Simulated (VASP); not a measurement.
# CuTe (Pmmn) in VASP: single point with PBEsol

Aim: the single point of CuTe with PBEsol.

Everything below comes from runs of VASP 6.6.1. Logs are shortened: lines on timing, memory, paths and dates and some standing lists are left out, and cuts for length are marked.

### Step 1. The cell of the first run

It takes space group Pmmn (No. 59, orthorhombic). Conventional cell: a = 3.100 Å, b = 4.020 Å, c = 7.546 Å, α = 90.00°, β = 90.00°, γ = 90.00°. Within 3.5 Å of Cu (site symmetry mm2) lie 4 Te at 2.64 to 2.92 Å and 6 Cu at 2.65 to 3.10 Å. Within 3.5 Å of Te (site symmetry mm2) lie 4 Cu at 2.64 to 2.92 Å and 2 Te at 3.10 Å.

### Step 2. Single point, PBEsol (strain +0.1000 x Voigt [0, 0, 1, 0, 0, 0])

Contents of INCAR:

```
SYSTEM = CuTe
PREC = Accurate
ENCUT = 520
EDIFF = 1E-6
ISMEAR = 0
SIGMA = 0.15
LREAL = .False.
LASPH = .True.
NELM = 100
ALGO = Normal
ISIF = 2
LWAVE = .False.
LCHARG = .False.
GGA = PS
NBANDS = 25
```

Contents of KPOINTS:

```
regular mesh
0
Gamma
  16 12 8
  0 0 0
```

Contents of POSCAR:

```
CuTe
1.0
    3.1000000000      0.0000000000      0.0000000000
    0.0000000000      4.0200000000      0.0000000000
    0.0000000000      0.0000000000      7.5460000000
Cu Te
2 2
Direct
    0.0000000000      0.5000000000      0.4490000000
    0.5000000000      0.0000000000      0.5510000000
    0.0000000000      0.0000000000      0.2230000000
    0.5000000000      0.5000000000      0.7770000000
```

Potentials or basis: VASP PAW PBE potentials, release 64 (Cu, Te).

Started as:

```bash
$ cat potpaw_PBE.64/Cu/POTCAR potpaw_PBE.64/Te/POTCAR > POTCAR
$ mpirun -np 1 vasp_std > vasp.out
```

OUTCAR:

```text
SYSTEM = CuTe
   PREC = Accurate
   ENCUT = 520
   EDIFF = 1E-6
   ISMEAR = 0
   LREAL = .False.
   LASPH = .True.
   NELM = 100
   ISIF = 2
   GGA = PS

 ion  position               nearest neighbor table
   1  0.000  0.500  0.449-   3 2.64   3 2.64   2 2.65   2 2.65   2 2.65   2 2.65   4 2.92   4 2.92

   2  0.500  0.000  0.551-   4 2.64   4 2.64   1 2.65   1 2.65   1 2.65   1 2.65   3 2.92   3 2.92

   3  0.000  0.000  0.223-   1 2.64   1 2.64   2 2.92   2 2.92
   4  0.500  0.500  0.777-   2 2.64   2 2.64   1 2.92   1 2.92

  LATTYP: Found a simple orthorhombic cell.
 ALAT       =     3.1000000000
 B/A-ratio  =     1.2967741935
 C/A-ratio  =     2.4341935484

  Lattice vectors:

 A1 = (   3.1000000000,   0.0000000000,   0.0000000000)
 A2 = (   0.0000000000,   4.0200000000,   0.0000000000)
 A3 = (   0.0000000000,   0.0000000000,   7.5460000000)

Analysis of symmetry for initial positions (statically):
=====================================================================
 Subroutine PRICEL returns:
 Original cell was already a primitive cell.

 Routine SETGRP: Setting up the symmetry group for a
 simple orthorhombic supercell.

 Subroutine GETGRP returns: Found  8 space group operations
 (whereof  4 operations were pure point group operations)
 out of a pool of  8 trial point group operations.

The static configuration has the point symmetry C_2v.
 The point group associated with its full space group is D_2h.

Analysis of symmetry for dynamics (positions and initial velocities):
=====================================================================
 Subroutine PRICEL returns:
 Original cell was already a primitive cell.

 Routine SETGRP: Setting up the symmetry group for a
 simple orthorhombic supercell.

 Subroutine GETGRP returns: Found  8 space group operations
 (whereof  4 operations were pure point group operations)
 out of a pool of  8 trial point group operations.

The dynamic configuration has the point symmetry C_2v.
 The point group associated with its full space group is D_2h.

 Subroutine INISYM returns: Found  8 space group operations
 (whereof  4 operations are pure point group operations),
 and found     1 'primitive' translations

----------------------------------------------------------------------------------------

                                     Primitive cell

  volume of cell :      94.0383

[... 91 lines left out ...]
   NELM   =    100;   NELMIN=  2; NELMDL= -5     # of ELM steps
   EDIFF  = 0.1E-05   stopping-criterion for ELM
   LREAL  =      F    real-space projection
   EDIFFG = 0.1E-04   stopping-criterion for IOM
   NSW    =      0    number of steps for IOM
   IBRION =     -1    ionic relax: 0-MD 1-quasi-New 2-CG
   NFREE  =      0    steps in history (QN), initial steepest desc. (CG)
   ISIF   =      2    stress and relaxation
   ISYM   =      2    0-nonsym 1-usesym 2-fastsym
   POTIM  = 0.5000    time-step for ionic-motion
   TEBEG  =    0.0;   TEEND  =   0.0 temperature during run
   PSTRESS=    0.0 pullay stress
   NELECT =      34.0000    total number of electrons
   NUPDOWN=      -1.0000    fix difference up-down
   EMIN   =  10.00;   EMAX   =-10.00  energy-range for DOS
   EFERMI =   0.00;   METHOD = LEGACY
   ISMEAR =     0;   SIGMA  =   0.15  broadening in eV -4-tet -1-fermi 0-gaus
   EFERMI_NEDOS =   21; number of points for ismear=-14 and -15
   IALGO  =     38    algorithm
   IMIX   =      4    mixing-type and parameters
     AMIX     =   0.40;   BMIX     =  1.00
     AMIX_MAG =   1.60;   BMIX_MAG =  1.00
  volume/ion in A,a.u.               =      23.51       158.65
  Fermi-wavevector in a.u.,A,eV,Ry     =   1.166271  2.203933 18.506494  1.360189
  Thomas-Fermi vector in A             =   2.302787
   LORBIT       =      0    0 simple, 1 ext, 2 COOP (PROOUT), +10 PAW based schemes
   GGA     = PS    functional components
   LHFCALC =     F    Hartree Fock is set to
   AEXX    =    0.0000 exact exchange contribution
   IVDW    =     0    specifies the selected vdW correction
   LEPSILON=     F    determine dielectric tensor
   LRPA    =     F    only Hartree local field effects (RPA)
 non-spin polarized calculation
 Gauss-broadening in eV      SIGMA  =   0.15
  energy-cutoff  :      520.00
  volume of cell :       94.04
 maximum number of plane-waves:      2556
 NGX is ok and might be reduce to    24
   NGX = 11   NGY = 15   NGZ = 29

 number of electron      34.0000010 magnetization

 Free energy of the ion-electron system (eV)
  ---------------------------------------------------
  ext. energy  EPLUGINS =         0.00000000
  ---------------------------------------------------
  free energy    TOTEN  =       -15.70584519 eV

  energy without entropy =      -15.69185069  energy(sigma->0) =      -15.69884794

 E-fermi :   5.9321     XC(G=0): -10.0345

 val. band max:        5.9297935917   @ k =   0.0625   0.0000   0.1250
 cond. band min:       5.9459506452   @ k =   0.1875   0.3333   0.2500
 fundamental gap:      0.0161570534
 Fermi energy:         5.9321355703

 k-point     1 :       0.0000    0.0000    0.0000
  band No.  band energies     occupation
      1      -7.0349      2.00000
      2      -6.3280      2.00000
      3      -0.6481      2.00000
      4       1.8592      2.00000
      5       2.0938      2.00000
      6       2.8057      2.00000
[... 661 lines left out ...]
     24      13.0648      0.00000
     25      13.0894      0.00000

 [... further k-points ...]

------------------------ aborting loop because EDIFF is reached ----------------------------------------

  FORCE on cell =-STRESS in cart. coord.  units (eV):
  Direction    XX          YY          ZZ          XY          YZ          ZX
  --------------------------------------------------------------------------------------
  -------------------------------------------------------------------------------------
  Total       -1.4772919     -2.5604128     -4.2633525      0.0000000      0.0000000      0.0000000
  in kB      -25.1693703    -43.6230501    -72.6368962      0.0000000      0.0000000      0.0000000
  external PRESSURE =     -47.1431056 kB  Pullay stress =       0.0000000 kB

 VOLUME and BASIS-vectors are now :
 -----------------------------------------------------------------------------
  energy-cutoff  :      520.00
  volume of cell :       94.04
      direct lattice vectors                 reciprocal lattice vectors
     3.100000000  0.000000000  0.000000000     0.322580645  0.000000000  0.000000000
     0.000000000  4.020000000  0.000000000     0.000000000  0.248756219  0.000000000
     0.000000000  0.000000000  7.546000000     0.000000000  0.000000000  0.132520541

 POSITION                                       TOTAL-FORCE (eV/Angst)
 -----------------------------------------------------------------------------------
      0.00000      2.01000      3.38815         0.000000      0.000000      0.142932
      1.55000      0.00000      4.15785         0.000000      0.000000     -0.142932
      0.00000      0.00000      1.68276         0.000000      0.000000      0.856850
      1.55000      2.01000      5.86324         0.000000      0.000000     -0.856850
 -----------------------------------------------------------------------------------
    total drift:                                0.000000      0.000000      0.000000

  FREE ENERGIE OF THE ION-ELECTRON SYSTEM (eV)
  ---------------------------------------------------
  free  energy   TOTEN  =       -15.7058451935 eV

  energy  without entropy=      -15.6918506910  energy(sigma->0) =      -15.69884794
```

Wall time 6.6 min (1 thread of Intel Xeon Platinum 8488C (Sapphire Rapids), shared host); peak memory 0.7 GiB.

Results:

* Free energy: -15.7058 eV
* Pressure: -4.7 GPa
* Largest force: 0.857 eV/Å
* Band gap on the k mesh: zero (bands 17 and 18 overlap by 4.59 eV)

Forces on the atoms (eV/Å):
```
Cu   0.000  0.000  0.143
Cu   0.000  0.000 -0.143
Te   0.000  0.000  0.857
Te   0.000  0.000 -0.857
```

Stress tensor (GPa, compression positive):
```
-2.52  0.00  0.00
 0.00 -4.36  0.00
 0.00  0.00 -7.26
```

Caveat: the cell differs from its parent crystal (strain +0.1000 x Voigt [0, 0, 1, 0, 0, 0]); the cell stands under tension; the PAW data sets were made with another functional, which shifts forces and pressure a little; spin-orbit coupling is left out, which moves the levels of the heavy elements; this functional lacks dispersion, which binds the layers, so the pressure and a relaxed spacing across them are unreliable.
